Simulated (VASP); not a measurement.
# W3Se2S4 in VASP: single point with PBEsol

Aim: the single point of W3Se2S4 with PBEsol.

Everything below comes from runs of VASP 6.6.1. Logs are shortened: lines on timing, memory, paths and dates and some standing lists are left out, and cuts for length are marked.

### 1 The cell of the first run

The cell holds a slab with vacuum, 9 atoms: a = 3.185 Å, b = 3.185 Å, c = 28.666 Å, α = 90.00°, β = 90.00°, γ = 120.00°.

### 2 Single point, PBEsol

The input, INCAR:

```
SYSTEM = W3Se2S4
  PREC = Accurate
  ENCUT = 500
  EDIFF = 1E-6
  ISMEAR = -1
  SIGMA = 0.03
  LREAL = .False.
  LASPH = .True.
  NELM = 120
  ALGO = Normal
  ISIF = 2
  LWAVE = .False.
  LCHARG = .False.
  GGA = PS
  NBANDS = 49
  GGA_COMPAT = .False.
```

The input, KPOINTS:

```
Automatic mesh
0
Gamma
  9 9 2
  0 0 0
```

The input, POSCAR:

```
W3Se2S4
1.0
    3.1846584859      0.0000000000      0.0000000000
   -1.5923292429      2.7579951511      0.0000000000
    0.0000000000      0.0000000000     28.6661344750
W Se S
3 2 4
Direct
    0.3333333333      0.6666666667      0.2738307739
    0.3333333333      0.6666666667      0.7261692261
    0.6666666667      0.3333333333      0.5000000000
    0.3333333333      0.6666666667      0.5595743215
    0.3333333333      0.6666666667      0.4404256785
    0.6666666667      0.3333333333      0.2196612643
    0.6666666667      0.3333333333      0.6719410659
    0.6666666667      0.3333333333      0.3280589341
    0.6666666667      0.3333333333      0.7803387357
```

Potentials or basis: VASP PAW PBE potentials, release 64 (W_sv, Se, S).

Run with:

```bash
$ cat potpaw_PBE.64/W_sv/POTCAR potpaw_PBE.64/Se/POTCAR potpaw_PBE.64/S/POTCAR > POTCAR
$ mpirun -np 1 vasp_std > vasp.out
```

OUTCAR:

```text
SYSTEM = W3Se2S4
   PREC = Accurate
   ENCUT = 500
   EDIFF = 1E-6
   ISMEAR = -1
   LREAL = .False.
   LASPH = .True.
   NELM = 120
   ISIF = 2
   GGA = PS

 ion  position               nearest neighbor table
   1  0.333  0.667  0.274-   6 2.41   6 2.41   6 2.41   8 2.41   8 2.41   8 2.41
   2  0.333  0.667  0.726-   9 2.41   9 2.41   9 2.41   7 2.41   7 2.41   7 2.41
   3  0.667  0.333  0.500-   4 2.51   5 2.51   4 2.51   5 2.51   4 2.51   5 2.51
   4  0.333  0.667  0.560-   3 2.51   3 2.51   3 2.51
   5  0.333  0.667  0.440-   3 2.51   3 2.51   3 2.51
   6  0.667  0.333  0.220-   1 2.41   1 2.41   1 2.41
   7  0.667  0.333  0.672-   2 2.41   2 2.41   2 2.41
   8  0.667  0.333  0.328-   1 2.41   1 2.41   1 2.41
   9  0.667  0.333  0.780-   2 2.41   2 2.41   2 2.41

  LATTYP: Found a hexagonal cell.
 ALAT       =     3.1846584859
 C/A-ratio  =     9.0013213668

  Lattice vectors:

 A1 = (   3.1846584859,   0.0000000000,   0.0000000000)
 A2 = (  -1.5923292429,   2.7579951511,   0.0000000000)
 A3 = (   0.0000000000,   0.0000000000,  28.6661344750)

Analysis of symmetry for initial positions (statically):
=====================================================================
 Subroutine PRICEL returns:
 Original cell was already a primitive cell.

 Routine SETGRP: Setting up the symmetry group for a
 hexagonal supercell.

 Subroutine GETGRP returns: Found 12 space group operations
 (whereof 12 operations were pure point group operations)
 out of a pool of 24 trial point group operations.

The static configuration has the point symmetry D_3h.

Analysis of symmetry for dynamics (positions and initial velocities):
=====================================================================
 Subroutine PRICEL returns:
 Original cell was already a primitive cell.

 Routine SETGRP: Setting up the symmetry group for a
 hexagonal supercell.

 Subroutine GETGRP returns: Found 12 space group operations
 (whereof 12 operations were pure point group operations)
 out of a pool of 24 trial point group operations.

The dynamic configuration has the point symmetry D_3h.

 Subroutine INISYM returns: Found 12 space group operations
 (whereof 12 operations are pure point group operations),
 and found     1 'primitive' translations

----------------------------------------------------------------------------------------

                                     Primitive cell

  volume of cell :     251.7825

  direct lattice vectors                    reciprocal lattice vectors
     3.184658486  0.000000000  0.000000000     0.314005412  0.181291109  0.000000000
    -1.592329243  2.757995151  0.000000000     0.000000000  0.362582218  0.000000000
     0.000000000  0.000000000 28.666134475     0.000000000  0.000000000  0.034884369

  length of vectors
     3.184658486  3.184658486 28.666134475     0.362582218  0.362582218  0.034884369

  position of ions in fractional coordinates (direct lattice)
     0.333333333  0.666666667  0.273830774
     0.333333333  0.666666667  0.726169226
     0.666666667  0.333333333  0.500000000
     0.333333333  0.666666667  0.559574322
     0.333333333  0.666666667  0.440425678
     0.666666667  0.333333333  0.219661264
     0.666666667  0.333333333  0.671941066
     0.666666667  0.333333333  0.328058934
     0.666666667  0.333333333  0.780338736

  ion indices of the primitive-cell ions
   primitive index   ion index
                 1           1
                 2           2
                 3           3
                 4           4
                 5           5
                 6           6
                 7           7
                 8           8
                 9           9

----------------------------------------------------------------------------------------

 KPOINTS: Automatic mesh

Automatic generation of k-mesh.
 Grid dimensions read from file:
 generate k-points for:    9    9    2

 Generating k-lattice:

  Cartesian coordinates                     Fractional coordinates (reciprocal lattice)
     0.034889490  0.020143457  0.000000000     0.111111111  0.000000000  0.000000000
     0.000000000  0.040286913  0.000000000     0.000000000  0.111111111  0.000000000
     0.000000000  0.000000000  0.017442184     0.000000000  0.000000000  0.500000000

  Length of vectors
     0.040286913  0.040286913  0.017442184

  Shift w.r.t. Gamma in fractional coordinates (k-lattice)
     0.000000000  0.000000000  0.000000000

 Subroutine IBZKPT returns following result:
 ===========================================

 Found     24 irreducible k-points:

 Following reciprocal coordinates:
            Coordinates               Weight
  0.000000  0.000000  0.000000      1.000000
  0.111111 -0.000000  0.000000      6.000000
  0.222222  0.000000  0.000000      6.000000
  0.333333  0.000000  0.000000      6.000000
  0.444444  0.000000  0.000000      6.000000
  0.111111  0.111111  0.000000      6.000000
[... 16 lines left out ...]
  0.333333  0.222222  0.500000     12.000000
  0.333333  0.333333  0.500000      2.000000
   k-points           NKPTS =     24   k-points in BZ     NKDIM =     24   number of bands    NBANDS=     49
   number of dos      NEDOS =    301   number of ions     NIONS =      9
   total plane-waves  NPLWV = 120960
   dimension x,y,z NGX =    24 NGY =   24 NGZ =  210
   dimension x,y,z NGXF=    48 NGYF=   48 NGZF=  420
   ions per type =               3   2   4
   NGX,Y,Z   is equivalent  to a cutoff of  12.53, 12.53, 12.18 a.u.
   NGXF,Y,Z  is equivalent  to a cutoff of  25.06, 25.06, 24.36 a.u.
 SYSTEM =  W3Se2S4
   PREC   = accura    normal or accurate (medium, high low for compatibility)
   ISTART =      0    job   : 0-new  1-cont  2-samecut
   ICHARG =      2    charge: 1-file 2-atom 10-const
   ISPIN  =      1    spin polarized calculation?
   LNONCOLLINEAR =      F non collinear calculations
   LSORBIT =      F    spin-orbit coupling
   LASPH  =      T    aspherical Exc in radial PAW
   ENCUT  =  500.0 eV  36.75 Ry    6.06 a.u.   5.81  5.81 52.26*2*pi/ulx,y,z
   NELM   =    120;   NELMIN=  2; NELMDL= -5     # of ELM steps
   EDIFF  = 0.1E-05   stopping-criterion for ELM
   LREAL  =      F    real-space projection
   EDIFFG = 0.1E-04   stopping-criterion for IOM
   NSW    =      0    number of steps for IOM
   IBRION =     -1    ionic relax: 0-MD 1-quasi-New 2-CG
   NFREE  =      0    steps in history (QN), initial steepest desc. (CG)
   ISIF   =      2    stress and relaxation
   ISYM   =      2    0-nonsym 1-usesym 2-fastsym
   POTIM  = 0.5000    time-step for ionic-motion
   TEBEG  =    0.0;   TEEND  =   0.0 temperature during run
   PSTRESS=    0.0 pullay stress
   NELECT =      78.0000    total number of electrons
   NUPDOWN=      -1.0000    fix difference up-down
   EMIN   =  10.00;   EMAX   =-10.00  energy-range for DOS
   EFERMI =   0.00;   METHOD = LEGACY
   ISMEAR =    -1;   SIGMA  =   0.03  broadening in eV -4-tet -1-fermi 0-gaus
   EFERMI_NEDOS =   21; number of points for ismear=-14 and -15
   IALGO  =     38    algorithm
   IMIX   =      4    mixing-type and parameters
     AMIX     =   0.40;   BMIX     =  1.00
     AMIX_MAG =   1.60;   BMIX_MAG =  1.00
  volume/ion in A,a.u.               =      27.98       188.79
  Fermi-wavevector in a.u.,A,eV,Ry     =   1.107723  2.093293 16.695034  1.227050
  Thomas-Fermi vector in A             =   2.244241
   LORBIT       =      0    0 simple, 1 ext, 2 COOP (PROOUT), +10 PAW based schemes
   GGA     = PS    functional components
   LHFCALC =     F    Hartree Fock is set to
   AEXX    =    0.0000 exact exchange contribution
   IVDW    =     0    specifies the selected vdW correction
   LEPSILON=     F    determine dielectric tensor
   LRPA    =     F    only Hartree local field effects (RPA)
 non-spin polarized calculation
  energy-cutoff  :      500.00
  volume of cell :      251.78
 maximum number of plane-waves:      6428
 NGX is ok and might be reduce to    24
   NGX = 11   NGY = 11   NGZ =105

 number of electron      78.0000008 magnetization

 Free energy of the ion-electron system (eV)
  ---------------------------------------------------
  ext. energy  EPLUGINS =         0.00000000
  ---------------------------------------------------
  free energy    TOTEN  =       -73.70404435 eV

  energy without entropy =      -73.70404435  energy(sigma->0) =      -73.70404435

 E-fermi :   3.3423     XC(G=0):  -7.6503

 val. band max:        2.7902126132   @ k =   0.3333   0.3333   0.5000
 cond. band min:       3.9205346427   @ k =   0.3333   0.3333   0.5000
 fundamental gap:      1.1303220295
 Fermi energy:         3.3422505785

 k-point     1 :       0.0000    0.0000    0.0000
  band No.  band energies     occupation
      1     -71.7870      2.00000
      2     -71.7869      2.00000
      3     -71.0381      2.00000
      4     -36.0350      2.00000
      5     -36.0349      2.00000
      6     -35.8848      2.00000
[... 41 lines left out ...]
     48       6.1228      0.00000
     49       6.2170      0.00000

 k-point     2 :       0.1111   -0.0000    0.0000
  band No.  band energies     occupation
      1     -71.7850      2.00000
      2     -71.7850      2.00000
      3     -71.0362      2.00000
      4     -36.0277      2.00000
      5     -36.0277      2.00000
      6     -35.9249      2.00000
[... 41 lines left out ...]
     48       5.5299      0.00000
     49       5.7643      0.00000

 k-point     3 :       0.2222    0.0000    0.0000
  band No.  band energies     occupation
      1     -71.7800      2.00000
      2     -71.7800      2.00000
      3     -71.0312      2.00000
      4     -36.0252      2.00000
      5     -36.0252      2.00000
      6     -36.0094      2.00000
[... 1081 lines left out ...]
     48       6.2777      0.00000
     49       7.2496      0.00000

 k-point    24 :       0.3333    0.3333    0.5000
  band No.  band energies     occupation
      1     -71.7681      2.00000
      2     -71.7681      2.00000
      3     -71.0193      2.00000
      4     -36.1356      2.00000
      5     -36.1356      2.00000
      6     -36.1010      2.00000
[... 41 lines left out ...]
     48       6.4272      0.00000
     49       7.6265      0.00000

------------------------ aborting loop because EDIFF is reached ----------------------------------------

  FORCE on cell =-STRESS in cart. coord.  units (eV):
  Direction    XX          YY          ZZ          XY          YZ          ZX
  --------------------------------------------------------------------------------------
  -------------------------------------------------------------------------------------
  Total        0.2858125      0.2858125      0.2951489      0.0000000      0.0000000      0.0000000
  in kB        1.8187222      1.8187222      1.8781324      0.0000000      0.0000000      0.0000000
  external PRESSURE =       1.8385256 kB  Pullay stress =       0.0000000 kB

 VOLUME and BASIS-vectors are now :
 -----------------------------------------------------------------------------
  energy-cutoff  :      500.00
  volume of cell :      251.78
      direct lattice vectors                 reciprocal lattice vectors
     3.184658486  0.000000000  0.000000000     0.314005412  0.181291109  0.000000000
    -1.592329243  2.757995151  0.000000000     0.000000000  0.362582218  0.000000000
     0.000000000  0.000000000 28.666134475     0.000000000  0.000000000  0.034884369

 POSITION                                       TOTAL-FORCE (eV/Angst)
 -----------------------------------------------------------------------------------
     -0.00000      1.83866      7.84967         0.000000      0.000000     -0.003937
     -0.00000      1.83866     20.81646         0.000000      0.000000      0.003937
      1.59233      0.91933     14.33307        -0.000000      0.000000     -0.000000
     -0.00000      1.83866     16.04083        -0.000000     -0.000000      0.064228
     -0.00000      1.83866     12.62530        -0.000000     -0.000000     -0.064228
      1.59233      0.91933      6.29684        -0.000000     -0.000000     -0.017702
      1.59233      0.91933     19.26195         0.000000     -0.000000     -0.018395
      1.59233      0.91933      9.40418        -0.000000     -0.000000      0.018395
      1.59233      0.91933     22.36930        -0.000000      0.000000      0.017702
 -----------------------------------------------------------------------------------
    total drift:                               -0.000000      0.000000      0.000000

  FREE ENERGIE OF THE ION-ELECTRON SYSTEM (eV)
  ---------------------------------------------------
  free  energy   TOTEN  =       -73.7040443466 eV

  energy  without entropy=      -73.7040443461  energy(sigma->0) =      -73.70404435
```

It took 5.8 min on 1 thread of Oxide Virtual Turin-like, shared host; peak memory 0.44 GiB.

What came out:

```yaml
Free_energy: -73.7040 eV
Largest_force: 0.064 eV/Å
Band_gap_on_the_k_mesh: 1.13 eV
```

Forces in eV/Å, atoms in the order of the input:
```
W    0.000  0.000 -0.004
W    0.000  0.000  0.004
W    0.000  0.000  0.000
Se   0.000  0.000  0.064
Se   0.000  0.000 -0.064
S    0.000  0.000 -0.018
S    0.000  0.000 -0.018
S    0.000  0.000  0.018
S    0.000  0.000  0.018
```

Levels at points of the mesh, in eV from the valence-band top:
```tsv
k point	band 36	band 37	band 38	band 39	band 40	band 41	band 42	band 43
(0.00, 0.00, 0.00)	-0.89	-0.89	-0.38	-0.12	2.26	2.26	2.26	2.26
(0.00, 0.00, 0.50)	-0.89	-0.89	-0.38	-0.12	2.26	2.26	2.26	2.26
```

Caveat: there is no dipole correction, which matters where the two faces differ; the PAW data sets were made with another functional, which shifts forces and pressure a little; spin-orbit coupling is left out, which moves the levels of the heavy elements.
